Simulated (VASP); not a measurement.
# InPt3 (Pm-3m) in VASP: further runs

The runs below take InPt3 through single point, with r2SCAN.

Program: VASP 6.6.1. These are calculated values, not measurements. Logs are shortened: lines on timing, memory, paths and dates and some standing lists are left out, and cuts for length are marked.

**1. The cell of the first run**

The structure is cubic, space group Pm-3m (No. 221). Conventional cell: a = 3.988 Å, b = 3.988 Å, c = 3.988 Å, α = 90.00°, β = 90.00°, γ = 90.00°. In (site symmetry m-3m) has 12 Pt at 2.82 Å within 3.7 Å. Within 3.7 Å of Pt (site symmetry 4/mmm) lie 4 In at 2.82 Å and 8 Pt at 2.82 Å.

**2. Single point, r2SCAN**

Contents of POSCAR:

```
InPt3
1.0
    3.9880000000      0.0000000000      0.0000000000
    0.0000000000      3.9880000000      0.0000000000
    0.0000000000      0.0000000000      3.9880000000
In Pt
1 3
Direct
    0.0000000000      0.0000000000      0.0000000000
    0.5000000000      0.5000000000      0.0000000000
    0.0000000000      0.5000000000      0.5000000000
    0.5000000000      0.0000000000      0.5000000000
```

Contents of INCAR.step1:

```
  ALGO = Normal
  EDIFF = 1E-4
  ENCUT = 520
  GGA = PE
  ISMEAR = 0
  LASPH = T
  LCHARG = F
  LREAL = F
  LWAVE = T
  NBANDS = 30
  NELM = 80
  PREC = Accurate
  SIGMA = 0.1
```

Contents of INCAR.step2:

```
  ALGO = Normal
  EDIFF = 1E-7
  ENCUT = 520
  ISIF = 2
  ISMEAR = 0
  ISTART = 1
  LASPH = T
  LCHARG = F
  LMIXTAU = T
  LREAL = F
  LWAVE = F
  METAGGA = R2SCAN
  NBANDS = 30
  NELM = 80
  PREC = Accurate
  SIGMA = 0.1
```

Contents of KPOINTS:

```
k-points
0
Gamma
  4 4 4
```

Potentials or basis: VASP PAW PBE potentials, release 64 (In_d, Pt).

The run is started by

```bash
$ cat potpaw_PBE.64/In_d/POTCAR potpaw_PBE.64/Pt/POTCAR > POTCAR
$ cp INCAR.step1 INCAR
$ mpirun -np 1 vasp_std > vasp.out
$ cp INCAR.step2 INCAR
$ mpirun -np 1 vasp_std > vasp.out
```

OUTCAR:

```text
EDIFF = 1E-7
   ENCUT = 520
   ISIF = 2
   ISMEAR = 0
   ISTART = 1
   LASPH = T
   LREAL = F
   METAGGA = R2SCAN
   NELM = 80
   PREC = Accurate

 ion  position               nearest neighbor table
   1  0.000  0.000  0.000-   2 2.82   3 2.82   4 2.82   3 2.82   4 2.82   2 2.82   3 2.82   3 2.82
                             2 2.82   4 2.82   4 2.82   2 2.82
   2  0.500  0.500  0.000-   1 2.82   3 2.82   4 2.82   3 2.82   4 2.82   1 2.82   4 2.82   4 2.82
                             1 2.82   3 2.82   3 2.82   1 2.82
   3  0.000  0.500  0.500-   1 2.82   2 2.82   4 2.82   1 2.82   2 2.82   1 2.82   4 2.82   1 2.82
                             2 2.82   4 2.82   2 2.82   4 2.82
   4  0.500  0.000  0.500-   1 2.82   2 2.82   3 2.82   1 2.82   2 2.82   2 2.82   3 2.82   2 2.82
                             1 2.82   3 2.82   1 2.82   3 2.82

  LATTYP: Found a simple cubic cell.
 ALAT       =     3.9880000000

  Lattice vectors:

 A1 = (   3.9880000000,   0.0000000000,   0.0000000000)
 A2 = (   0.0000000000,   3.9880000000,   0.0000000000)
 A3 = (   0.0000000000,   0.0000000000,   3.9880000000)

Analysis of symmetry for initial positions (statically):
=====================================================================
 Subroutine PRICEL returns:
 Original cell was already a primitive cell.

 Routine SETGRP: Setting up the symmetry group for a
 simple cubic supercell.

 Subroutine GETGRP returns: Found 48 space group operations
 (whereof 48 operations were pure point group operations)
 out of a pool of 48 trial point group operations.

The static configuration has the point symmetry O_h .

Analysis of symmetry for dynamics (positions and initial velocities):
=====================================================================
 Subroutine PRICEL returns:
 Original cell was already a primitive cell.

 Routine SETGRP: Setting up the symmetry group for a
 simple cubic supercell.

 Subroutine GETGRP returns: Found 48 space group operations
 (whereof 48 operations were pure point group operations)
 out of a pool of 48 trial point group operations.

The dynamic configuration has the point symmetry O_h .

 Subroutine INISYM returns: Found 48 space group operations
 (whereof 48 operations are pure point group operations),
 and found     1 'primitive' translations

----------------------------------------------------------------------------------------

                                     Primitive cell

  volume of cell :      63.4257

  direct lattice vectors                    reciprocal lattice vectors
     3.988000000  0.000000000  0.000000000     0.250752257  0.000000000  0.000000000
     0.000000000  3.988000000  0.000000000     0.000000000  0.250752257  0.000000000
     0.000000000  0.000000000  3.988000000     0.000000000  0.000000000  0.250752257

  length of vectors
     3.988000000  3.988000000  3.988000000     0.250752257  0.250752257  0.250752257

  position of ions in fractional coordinates (direct lattice)
     0.000000000  0.000000000  0.000000000
     0.500000000  0.500000000  0.000000000
     0.000000000  0.500000000  0.500000000
     0.500000000  0.000000000  0.500000000

  ion indices of the primitive-cell ions
   primitive index   ion index
                 1           1
                 2           2
                 3           3
                 4           4

----------------------------------------------------------------------------------------

 KPOINTS: k-points

Automatic generation of k-mesh.
 Grid dimensions read from file:
 generate k-points for:    4    4    4

 Generating k-lattice:

  Cartesian coordinates                     Fractional coordinates (reciprocal lattice)
     0.062688064  0.000000000  0.000000000     0.250000000  0.000000000  0.000000000
     0.000000000  0.062688064  0.000000000     0.000000000  0.250000000  0.000000000
     0.000000000  0.000000000  0.062688064     0.000000000  0.000000000  0.250000000

  Length of vectors
     0.062688064  0.062688064  0.062688064

  Shift w.r.t. Gamma in fractional coordinates (k-lattice)
     0.000000000  0.000000000  0.000000000

 Subroutine IBZKPT returns following result:
 ===========================================

 Found     10 irreducible k-points:

 Following reciprocal coordinates:
            Coordinates               Weight
  0.000000  0.000000  0.000000      1.000000
  0.250000  0.000000  0.000000      6.000000
  0.500000  0.000000  0.000000      3.000000
  0.250000  0.250000  0.000000     12.000000
  0.500000  0.250000  0.000000     12.000000
  0.500000  0.500000  0.000000      3.000000
  0.250000  0.250000  0.250000      8.000000
  0.500000  0.250000  0.250000     12.000000
  0.500000  0.500000  0.250000      6.000000
  0.500000  0.500000  0.500000      1.000000
   k-points           NKPTS =     10   k-points in BZ     NKDIM =     10   number of bands    NBANDS=     30
   number of dos      NEDOS =    301   number of ions     NIONS =      4
   total plane-waves  NPLWV =  27000
   dimension x,y,z NGX =    30 NGY =   30 NGZ =   30
   dimension x,y,z NGXF=    60 NGYF=   60 NGZF=   60
   ions per type =               1   3
   NGX,Y,Z   is equivalent  to a cutoff of  12.51, 12.51, 12.51 a.u.
   NGXF,Y,Z  is equivalent  to a cutoff of  25.01, 25.01, 25.01 a.u.
 SYSTEM =  unknown system
   PREC   = accura    normal or accurate (medium, high low for compatibility)
   ISTART =      1    job   : 0-new  1-cont  2-samecut
   ICHARG =      0    charge: 1-file 2-atom 10-const
   ISPIN  =      1    spin polarized calculation?
   LNONCOLLINEAR =      F non collinear calculations
   LSORBIT =      F    spin-orbit coupling
   LASPH  =      T    aspherical Exc in radial PAW
   ENCUT  =  520.0 eV  38.22 Ry    6.18 a.u.   7.42  7.42  7.42*2*pi/ulx,y,z
   NELM   =     80;   NELMIN=  2; NELMDL=  0     # of ELM steps
   EDIFF  = 0.1E-06   stopping-criterion for ELM
   LREAL  =      F    real-space projection
   EDIFFG = 0.1E-05   stopping-criterion for IOM
   NSW    =      0    number of steps for IOM
   IBRION =     -1    ionic relax: 0-MD 1-quasi-New 2-CG
   NFREE  =      0    steps in history (QN), initial steepest desc. (CG)
   ISIF   =      2    stress and relaxation
   ISYM   =      2    0-nonsym 1-usesym 2-fastsym
   POTIM  = 0.5000    time-step for ionic-motion
   TEBEG  =    0.0;   TEEND  =   0.0 temperature during run
   PSTRESS=    0.0 pullay stress
   NELECT =      43.0000    total number of electrons
   NUPDOWN=      -1.0000    fix difference up-down
   EMIN   =  10.00;   EMAX   =-10.00  energy-range for DOS
   EFERMI =   0.00;   METHOD = LEGACY
   ISMEAR =     0;   SIGMA  =   0.10  broadening in eV -4-tet -1-fermi 0-gaus
   EFERMI_NEDOS =   21; number of points for ismear=-14 and -15
   IALGO  =     38    algorithm
   IMIX   =      4    mixing-type and parameters
     AMIX     =   0.40;   BMIX     =  1.00
     AMIX_MAG =   1.60;   BMIX_MAG =  1.00
  volume/ion in A,a.u.               =      15.86       107.00
  Fermi-wavevector in a.u.,A,eV,Ry     =   1.438166  2.717741 28.141241  2.068323
  Thomas-Fermi vector in A             =   2.557163
   LORBIT       =      0    0 simple, 1 ext, 2 COOP (PROOUT), +10 PAW based schemes
   METAGGA = R2SCAN    functional components
   LHFCALC =     F    Hartree Fock is set to
   AEXX    =    0.0000 exact exchange contribution
   IVDW    =     0    specifies the selected vdW correction
   LEPSILON=     F    determine dielectric tensor
   LRPA    =     F    only Hartree local field effects (RPA)
 non-spin polarized calculation
 Gauss-broadening in eV      SIGMA  =   0.10
  energy-cutoff  :      520.00
  volume of cell :       63.43
 maximum number of plane-waves:      1743
 NGX is ok and might be reduce to    30
   NGX = 15   NGY = 15   NGZ = 15

 number of electron      43.0000022 magnetization

 Free energy of the ion-electron system (eV)
  ---------------------------------------------------
  ext. energy  EPLUGINS =         0.00000000
  ---------------------------------------------------
  free energy    TOTEN  =      -178.90379686 eV

  energy without entropy =     -178.89629408  energy(sigma->0) =     -178.90004547

 E-fermi :  10.9482     XC(G=0): -14.1954

 val. band max:       10.8449082545   @ k =   0.5000   0.2500   0.2500
 cond. band min:      10.9795553095   @ k =   0.0000   0.0000   0.0000
 fundamental gap:      0.1346470550
 Fermi energy:        10.9481705266

 k-point     1 :       0.0000    0.0000    0.0000
  band No.  band energies     occupation
      1      -3.9931      2.00000
      2      -3.9931      2.00000
      3      -3.9382      2.00000
      4      -3.9382      2.00000
      5      -3.9382      2.00000
      6       0.0776      2.00000
[... 22 lines left out ...]
     29      20.8331      0.00000
     30      20.8331      0.00000

 k-point     2 :       0.2500    0.0000    0.0000
  band No.  band energies     occupation
      1      -3.9577      2.00000
      2      -3.9292      2.00000
      3      -3.9199      2.00000
      4      -3.9049      2.00000
      5      -3.9049      2.00000
      6       0.8529      2.00000
[... 22 lines left out ...]
     29      20.8480      0.00000
     30      20.8823      0.00000

 k-point     3 :       0.5000    0.0000    0.0000
  band No.  band energies     occupation
      1      -3.9225      2.00000
      2      -3.9203      2.00000
      3      -3.8710      2.00000
      4      -3.8710      2.00000
      5      -3.8460      2.00000
      6       2.8015      2.00000
[... 22 lines left out ...]
     29      20.0715      0.00000
     30      21.7723      0.00000

 k-point     4 :       0.2500    0.2500    0.0000
  band No.  band energies     occupation
      1      -3.9402      2.00000
      2      -3.9040      2.00000
      3      -3.8967      2.00000
      4      -3.8927      2.00000
      5      -3.8697      2.00000
      6       1.5751      2.00000
[... 22 lines left out ...]
     29      21.7246      0.00000
     30      21.8397      0.00000

 k-point     5 :       0.5000    0.2500    0.0000
  band No.  band energies     occupation
      1      -3.9250      2.00000
      2      -3.8959      2.00000
      3      -3.8902      2.00000
      4      -3.8710      2.00000
      5      -3.8063      2.00000
      6       3.2105      2.00000
[... 22 lines left out ...]
     29      22.3076      0.00000
     30      23.7571      0.00000

 k-point     6 :       0.5000    0.5000    0.0000
  band No.  band energies     occupation
      1      -3.9764      2.00000
      2      -3.8711      2.00000
      3      -3.8711      2.00000
      4      -3.8699      2.00000
      5      -3.7546      2.00000
      6       4.0385      2.00000
[... 22 lines left out ...]
     29      21.0955      0.00000
     30      21.0955      0.00000

 k-point     7 :       0.2500    0.2500    0.2500
  band No.  band energies     occupation
      1      -3.9311      2.00000
      2      -3.9311      2.00000
      3      -3.9118      2.00000
      4      -3.8458      2.00000
      5      -3.8458      2.00000
      6       2.2088      2.00000
[... 22 lines left out ...]
     29      22.3857      0.00000
     30      22.6567      0.00000

 k-point     8 :       0.5000    0.2500    0.2500
  band No.  band energies     occupation
      1      -3.9326      2.00000
      2      -3.9292      2.00000
      3      -3.9223      2.00000
      4      -3.8483      2.00000
      5      -3.7938      2.00000
      6       3.3214      2.00000
[... 22 lines left out ...]
     29      22.6155      0.00000
     30      23.6321      0.00000

 k-point     9 :       0.5000    0.5000    0.2500
  band No.  band energies     occupation
      1      -3.9881      2.00000
      2      -3.9368      2.00000
      3      -3.9368      2.00000
      4      -3.8283      2.00000
      5      -3.7705      2.00000
      6       3.2989      2.00000
[... 22 lines left out ...]
     29      23.9839      0.00000
     30      25.6373      0.00000

 k-point    10 :       0.5000    0.5000    0.5000
  band No.  band energies     occupation
      1      -3.9999      2.00000
      2      -3.9999      2.00000
      3      -3.9999      2.00000
      4      -3.7863      2.00000
      5      -3.7863      2.00000
      6       2.8644      2.00000
[... 22 lines left out ...]
     29      25.4383      0.00000
     30      25.4383      0.00000

------------------------ aborting loop because EDIFF is reached ----------------------------------------

  FORCE on cell =-STRESS in cart. coord.  units (eV):
  Direction    XX          YY          ZZ          XY          YZ          ZX
  --------------------------------------------------------------------------------------
  -------------------------------------------------------------------------------------
  Total        1.9549283      1.9549283      1.9549283      0.0000000     -0.0000000      0.0000000
  in kB       49.3828292     49.3828292     49.3828292      0.0000000     -0.0000000      0.0000000
  external PRESSURE =      49.3828292 kB  Pullay stress =       0.0000000 kB

 VOLUME and BASIS-vectors are now :
 -----------------------------------------------------------------------------
  energy-cutoff  :      520.00
  volume of cell :       63.43
      direct lattice vectors                 reciprocal lattice vectors
     3.988000000  0.000000000  0.000000000     0.250752257  0.000000000  0.000000000
     0.000000000  3.988000000  0.000000000     0.000000000  0.250752257  0.000000000
     0.000000000  0.000000000  3.988000000     0.000000000  0.000000000  0.250752257

 POSITION                                       TOTAL-FORCE (eV/Angst)
 -----------------------------------------------------------------------------------
      0.00000      0.00000      0.00000         0.000000      0.000000      0.000000
      1.99400      1.99400      0.00000         0.000000      0.000000      0.000000
      0.00000      1.99400      1.99400         0.000000      0.000000      0.000000
      1.99400      0.00000      1.99400         0.000000      0.000000      0.000000
 -----------------------------------------------------------------------------------
    total drift:                                0.000000      0.000000     -0.000000

  FREE ENERGIE OF THE ION-ELECTRON SYSTEM (eV)
  ---------------------------------------------------
  free  energy   TOTEN  =      -178.9037968552 eV

  energy  without entropy=     -178.8962940780  energy(sigma->0) =     -178.90004547
```

It took 50 s on 1 thread of Intel Xeon 6975P-C (Granite Rapids), shared host; peak memory 0.18 GiB.

Results:

* Free energy: -178.9038 eV
* Pressure: 4.9 GPa
* Band gap on the k mesh: zero (an odd number of electrons rules out a gap without spin polarisation)

Levels at points of the mesh, in eV from the Fermi level:
| k point | band 18 | band 19 | band 20 | band 21 | band 22 | band 23 | band 24 | band 25 |
| --- | --- | --- | --- | --- | --- | --- | --- | --- |
| (0.00, 0.00, 0.00) | 0.03 | 0.46 | 0.46 | 0.46 | 0.62 | 0.62 | 0.62 | 6.26 |
| (0.50, 0.00, 0.00) | -2.06 | -2.06 | -1.97 | -0.78 | 0.62 | 4.53 | 6.24 | 6.24 |
| (0.50, 0.50, 0.00) | -2.44 | -1.87 | -1.68 | -1.53 | -0.48 | 1.66 | 1.66 | 7.78 |
| (0.50, 0.50, 0.50) | -1.93 | -1.60 | -1.60 | -0.12 | 0.14 | 0.14 | 0.14 | 3.59 |

Caveat: the k points lie up to 0.39 Å⁻¹ apart, too coarse for converged energies and pressures of a metal; the PAW data sets were made with another functional, which shifts forces and pressure a little; spin-orbit coupling is left out, which moves the levels of the heavy elements.

(Continued in part 2 of 2.)
